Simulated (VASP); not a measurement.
# Ti3Cd (Pm-3m) in VASP: single point with r2SCAN

Aim: the single point of Ti3Cd with r2SCAN.

Program: VASP 6.6.1. These are calculated values, not measurements. Logs are shortened: lines on timing, memory, paths and dates and some standing lists are left out, and cuts for length are marked.

## Step 1: The cell of the first run

It takes space group Pm-3m (No. 221, cubic). The conventional cell has a = 4.151 Å, b = 4.151 Å, c = 4.151 Å, α = 90.00°, β = 90.00°, γ = 90.00°. Within 3.9 Å of Ti (site symmetry 4/mmm) lie 8 Ti at 2.94 Å and 4 Cd at 2.94 Å. Cd (site symmetry m-3m) has 12 Ti at 2.94 Å within 3.9 Å.

## Step 2: Single point, r2SCAN

Contents of POSCAR:

```
Ti3Cd
1.0
    4.1510000000      0.0000000000      0.0000000000
    0.0000000000      4.1510000000      0.0000000000
    0.0000000000      0.0000000000      4.1510000000
Ti Cd
3 1
Direct
    0.0000000000      0.5000000000      0.5000000000
    0.5000000000      0.0000000000      0.5000000000
    0.5000000000      0.5000000000      0.0000000000
    0.0000000000      0.0000000000      0.0000000000
```

Contents of INCAR.step1:

```
  PREC = Accurate
  ENCUT = 550
  ISMEAR = 0
  SIGMA = 0.1
  LREAL = F
  LASPH = T
  NELM = 120
  NBANDS = 32
  GGA = PE
  ALGO = Normal
  EDIFF = 1E-5
  LWAVE = T
  LCHARG = F
  GGA_COMPAT = F
```

Contents of INCAR.step2:

```
  PREC = Accurate
  ENCUT = 550
  EDIFF = 1E-6
  ISMEAR = 0
  SIGMA = 0.1
  LREAL = F
  LASPH = T
  NELM = 120
  ALGO = Normal
  ISIF = 2
  LWAVE = F
  LCHARG = F
  METAGGA = R2SCAN
  LMIXTAU = T
  NBANDS = 32
  ISTART = 1
  GGA_COMPAT = F
```

Contents of KPOINTS:

```
regular mesh
0
Gamma
  5 5 5
```

Potentials or basis: VASP PAW PBE potentials, release 64 (Ti_sv, Cd).

Launch:

```console
$ cat potpaw_PBE.64/Ti_sv/POTCAR potpaw_PBE.64/Cd/POTCAR > POTCAR
$ cp INCAR.step1 INCAR
$ mpirun -np 1 vasp_std > vasp.out
$ cp INCAR.step2 INCAR
$ mpirun -np 1 vasp_std > vasp.out
```

OUTCAR:

```text
PREC = Accurate
   ENCUT = 550
   EDIFF = 1E-6
   ISMEAR = 0
   LREAL = F
   LASPH = T
   NELM = 120
   ISIF = 2
   METAGGA = R2SCAN
   ISTART = 1

 ion  position               nearest neighbor table
   1  0.000  0.500  0.500-   4 2.94   4 2.94   4 2.94   4 2.94
   2  0.500  0.000  0.500-   4 2.94   4 2.94   4 2.94   4 2.94
   3  0.500  0.500  0.000-   4 2.94   4 2.94   4 2.94   4 2.94
   4  0.000  0.000  0.000-   1 2.94   2 2.94   3 2.94   1 2.94   2 2.94   1 2.94   3 2.94   1 2.94
                             2 2.94   3 2.94   2 2.94   3 2.94

  LATTYP: Found a simple cubic cell.
 ALAT       =     4.1510000000

  Lattice vectors:

 A1 = (   4.1510000000,   0.0000000000,   0.0000000000)
 A2 = (   0.0000000000,   4.1510000000,   0.0000000000)
 A3 = (   0.0000000000,   0.0000000000,   4.1510000000)

Analysis of symmetry for initial positions (statically):
=====================================================================
 Subroutine PRICEL returns:
 Original cell was already a primitive cell.

 Routine SETGRP: Setting up the symmetry group for a
 simple cubic supercell.

 Subroutine GETGRP returns: Found 48 space group operations
 (whereof 48 operations were pure point group operations)
 out of a pool of 48 trial point group operations.

The static configuration has the point symmetry O_h .

Analysis of symmetry for dynamics (positions and initial velocities):
=====================================================================
 Subroutine PRICEL returns:
 Original cell was already a primitive cell.

 Routine SETGRP: Setting up the symmetry group for a
 simple cubic supercell.

 Subroutine GETGRP returns: Found 48 space group operations
 (whereof 48 operations were pure point group operations)
 out of a pool of 48 trial point group operations.

The dynamic configuration has the point symmetry O_h .

 Subroutine INISYM returns: Found 48 space group operations
 (whereof 48 operations are pure point group operations),
 and found     1 'primitive' translations

----------------------------------------------------------------------------------------

                                     Primitive cell

  volume of cell :      71.5251

  direct lattice vectors                    reciprocal lattice vectors
     4.151000000  0.000000000  0.000000000     0.240905806  0.000000000  0.000000000
     0.000000000  4.151000000  0.000000000     0.000000000  0.240905806  0.000000000
     0.000000000  0.000000000  4.151000000     0.000000000  0.000000000  0.240905806

  length of vectors
     4.151000000  4.151000000  4.151000000     0.240905806  0.240905806  0.240905806

  position of ions in fractional coordinates (direct lattice)
     0.000000000  0.500000000  0.500000000
     0.500000000  0.000000000  0.500000000
     0.500000000  0.500000000  0.000000000
     0.000000000  0.000000000  0.000000000

  ion indices of the primitive-cell ions
   primitive index   ion index
                 1           1
                 2           2
                 3           3
                 4           4

----------------------------------------------------------------------------------------

 KPOINTS: regular mesh

Automatic generation of k-mesh.
 Grid dimensions read from file:
 generate k-points for:    5    5    5

 Generating k-lattice:

  Cartesian coordinates                     Fractional coordinates (reciprocal lattice)
     0.048181161  0.000000000  0.000000000     0.200000000  0.000000000  0.000000000
     0.000000000  0.048181161  0.000000000     0.000000000  0.200000000  0.000000000
     0.000000000  0.000000000  0.048181161     0.000000000  0.000000000  0.200000000

  Length of vectors
     0.048181161  0.048181161  0.048181161

  Shift w.r.t. Gamma in fractional coordinates (k-lattice)
     0.000000000  0.000000000  0.000000000

 Subroutine IBZKPT returns following result:
 ===========================================

 Found     10 irreducible k-points:

 Following reciprocal coordinates:
            Coordinates               Weight
  0.000000  0.000000  0.000000      1.000000
  0.200000  0.000000  0.000000      6.000000
  0.400000  0.000000  0.000000      6.000000
  0.200000  0.200000  0.000000     12.000000
  0.400000  0.200000  0.000000     24.000000
  0.400000  0.400000  0.000000     12.000000
  0.200000  0.200000  0.200000      8.000000
  0.400000  0.200000  0.200000     24.000000
  0.400000  0.400000  0.200000     24.000000
  0.400000  0.400000  0.400000      8.000000
   k-points           NKPTS =     10   k-points in BZ     NKDIM =     10   number of bands    NBANDS=     32
   number of dos      NEDOS =    301   number of ions     NIONS =      4
   total plane-waves  NPLWV =  32768
   dimension x,y,z NGX =    32 NGY =   32 NGZ =   32
   dimension x,y,z NGXF=    64 NGYF=   64 NGZF=   64
   ions per type =               3   1
   NGX,Y,Z   is equivalent  to a cutoff of  12.82, 12.82, 12.82 a.u.
   NGXF,Y,Z  is equivalent  to a cutoff of  25.63, 25.63, 25.63 a.u.
 SYSTEM =  unknown system
   PREC   = accura    normal or accurate (medium, high low for compatibility)
   ISTART =      1    job   : 0-new  1-cont  2-samecut
   ICHARG =      0    charge: 1-file 2-atom 10-const
   ISPIN  =      1    spin polarized calculation?
   LNONCOLLINEAR =      F non collinear calculations
   LSORBIT =      F    spin-orbit coupling
   LASPH  =      T    aspherical Exc in radial PAW
   ENCUT  =  550.0 eV  40.42 Ry    6.36 a.u.   7.94  7.94  7.94*2*pi/ulx,y,z
   NELM   =    120;   NELMIN=  2; NELMDL=  0     # of ELM steps
   EDIFF  = 0.1E-05   stopping-criterion for ELM
   LREAL  =      F    real-space projection
   EDIFFG = 0.1E-04   stopping-criterion for IOM
   NSW    =      0    number of steps for IOM
   IBRION =     -1    ionic relax: 0-MD 1-quasi-New 2-CG
   NFREE  =      0    steps in history (QN), initial steepest desc. (CG)
   ISIF   =      2    stress and relaxation
   ISYM   =      2    0-nonsym 1-usesym 2-fastsym
   POTIM  = 0.5000    time-step for ionic-motion
   TEBEG  =    0.0;   TEEND  =   0.0 temperature during run
   PSTRESS=    0.0 pullay stress
   NELECT =      48.0000    total number of electrons
   NUPDOWN=      -1.0000    fix difference up-down
   EMIN   =  10.00;   EMAX   =-10.00  energy-range for DOS
   EFERMI =   0.00;   METHOD = LEGACY
   ISMEAR =     0;   SIGMA  =   0.10  broadening in eV -4-tet -1-fermi 0-gaus
   EFERMI_NEDOS =   21; number of points for ismear=-14 and -15
   IALGO  =     38    algorithm
   IMIX   =      4    mixing-type and parameters
     AMIX     =   0.40;   BMIX     =  1.00
     AMIX_MAG =   1.60;   BMIX_MAG =  1.00
  volume/ion in A,a.u.               =      17.88       120.67
  Fermi-wavevector in a.u.,A,eV,Ry     =   1.433296  2.708536 27.950952  2.054337
  Thomas-Fermi vector in A             =   2.552830
   LORBIT       =      0    0 simple, 1 ext, 2 COOP (PROOUT), +10 PAW based schemes
   METAGGA = R2SCAN    functional components
   LHFCALC =     F    Hartree Fock is set to
   AEXX    =    0.0000 exact exchange contribution
   IVDW    =     0    specifies the selected vdW correction
   LEPSILON=     F    determine dielectric tensor
   LRPA    =     F    only Hartree local field effects (RPA)
 non-spin polarized calculation
 Gauss-broadening in eV      SIGMA  =   0.10
  energy-cutoff  :      550.00
  volume of cell :       71.53
 maximum number of plane-waves:      2103
 NGX is ok and might be reduce to    32
   NGX = 15   NGY = 15   NGZ = 15

 number of electron      47.9999998 magnetization

 Free energy of the ion-electron system (eV)
  ---------------------------------------------------
  ext. energy  EPLUGINS =         0.00000000
  ---------------------------------------------------
  free energy    TOTEN  =       -58.83374443 eV

  energy without entropy =      -58.80792476  energy(sigma->0) =      -58.82083459

 E-fermi :   6.7890     XC(G=0): -12.4806

 val. band max:        6.7083960449   @ k =   0.4000   0.4000   0.2000
 cond. band min:       6.7922059463   @ k =   0.4000   0.2000   0.0000
 fundamental gap:      0.0838099014
 Fermi energy:         6.7890224773

 k-point     1 :       0.0000    0.0000    0.0000
  band No.  band energies     occupation
      1     -52.2942      2.00000
      2     -52.1808      2.00000
      3     -52.1808      2.00000
      4     -27.6587      2.00000
      5     -27.6587      2.00000
      6     -27.6587      2.00000
[... 24 lines left out ...]
     31      10.0115      0.00000
     32      10.0115      0.00000

 k-point     2 :       0.2000    0.0000    0.0000
  band No.  band energies     occupation
      1     -52.2847      2.00000
      2     -52.1902      2.00000
      3     -52.1806      2.00000
      4     -27.6367      2.00000
      5     -27.6367      2.00000
      6     -27.6281      2.00000
[... 24 lines left out ...]
     31       9.6623      0.00000
     32       9.9564      0.00000

 k-point     3 :       0.4000    0.0000    0.0000
  band No.  band energies     occupation
      1     -52.2624      2.00000
      2     -52.2123      2.00000
      3     -52.1805      2.00000
      4     -27.5894      2.00000
      5     -27.5894      2.00000
      6     -27.5592      2.00000
[... 24 lines left out ...]
     31       8.9149      0.00000
     32       9.2637      0.00000

 k-point     4 :       0.2000    0.2000    0.0000
  band No.  band energies     occupation
      1     -52.2758      2.00000
      2     -52.1937      2.00000
      3     -52.1858      2.00000
      4     -27.6509      2.00000
      5     -27.6146      2.00000
      6     -27.5785      2.00000
[... 164 lines left out ...]
     31       9.1283      0.00000
     32       9.5985      0.00000

 k-point     9 :       0.4000    0.4000    0.2000
  band No.  band energies     occupation
      1     -52.2333      2.00000
      2     -52.2144      2.00000
      3     -52.2063      2.00000
      4     -27.6713      2.00000
      5     -27.6296      2.00000
      6     -27.5995      2.00000
[... 24 lines left out ...]
     31       9.2399      0.00000
     32       9.3979      0.00000

 k-point    10 :       0.4000    0.4000    0.4000
  band No.  band energies     occupation
      1     -52.2250      2.00000
      2     -52.2142      2.00000
      3     -52.2142      2.00000
      4     -27.6863      2.00000
      5     -27.6626      2.00000
      6     -27.6626      2.00000
[... 24 lines left out ...]
     31       9.3437      0.00000
     32       9.3437      0.00000

------------------------ aborting loop because EDIFF is reached ----------------------------------------

  FORCE on cell =-STRESS in cart. coord.  units (eV):
  Direction    XX          YY          ZZ          XY          YZ          ZX
  --------------------------------------------------------------------------------------
  -------------------------------------------------------------------------------------
  Total       -0.3887624     -0.3887624     -0.3887624     -0.0000000      0.0000000      0.0000000
  in kB       -8.7083653     -8.7083653     -8.7083653     -0.0000000      0.0000000      0.0000000
  external PRESSURE =      -8.7083653 kB  Pullay stress =       0.0000000 kB

 VOLUME and BASIS-vectors are now :
 -----------------------------------------------------------------------------
  energy-cutoff  :      550.00
  volume of cell :       71.53
      direct lattice vectors                 reciprocal lattice vectors
     4.151000000  0.000000000  0.000000000     0.240905806  0.000000000  0.000000000
     0.000000000  4.151000000  0.000000000     0.000000000  0.240905806  0.000000000
     0.000000000  0.000000000  4.151000000     0.000000000  0.000000000  0.240905806

 POSITION                                       TOTAL-FORCE (eV/Angst)
 -----------------------------------------------------------------------------------
      0.00000      2.07550      2.07550         0.000000      0.000000      0.000000
      2.07550      0.00000      2.07550         0.000000      0.000000      0.000000
      2.07550      2.07550      0.00000         0.000000      0.000000      0.000000
      0.00000      0.00000      0.00000         0.000000      0.000000      0.000000
 -----------------------------------------------------------------------------------
    total drift:                                0.000000     -0.000000     -0.000000

  FREE ENERGIE OF THE ION-ELECTRON SYSTEM (eV)
  ---------------------------------------------------
  free  energy   TOTEN  =       -58.8337444323 eV

  energy  without entropy=      -58.8079247564  energy(sigma->0) =      -58.82083459
```

Wall time 91 s (1 thread of Intel Xeon 8259CL, shared host); peak memory 0.19 GiB.

What came out:

```yaml
Free_energy: -58.8337 eV
Pressure: -0.9 GPa
Band_gap_on_the_k_mesh: zero (bands 24 and 25 overlap by 0.35 eV)
```

Levels at points of the mesh, in eV from the Fermi level:
```
           k point  band 22  band 23  band 24  band 25  band 26  band 27
(0.00, 0.00, 0.00)    -0.71    -0.69    -0.69     1.72     1.72     1.72
```

Caveat: the PAW data sets were made with another functional, which shifts forces and pressure a little.

The gap in the log of VASP goes by the Fermi energy; the results here count the filled bands.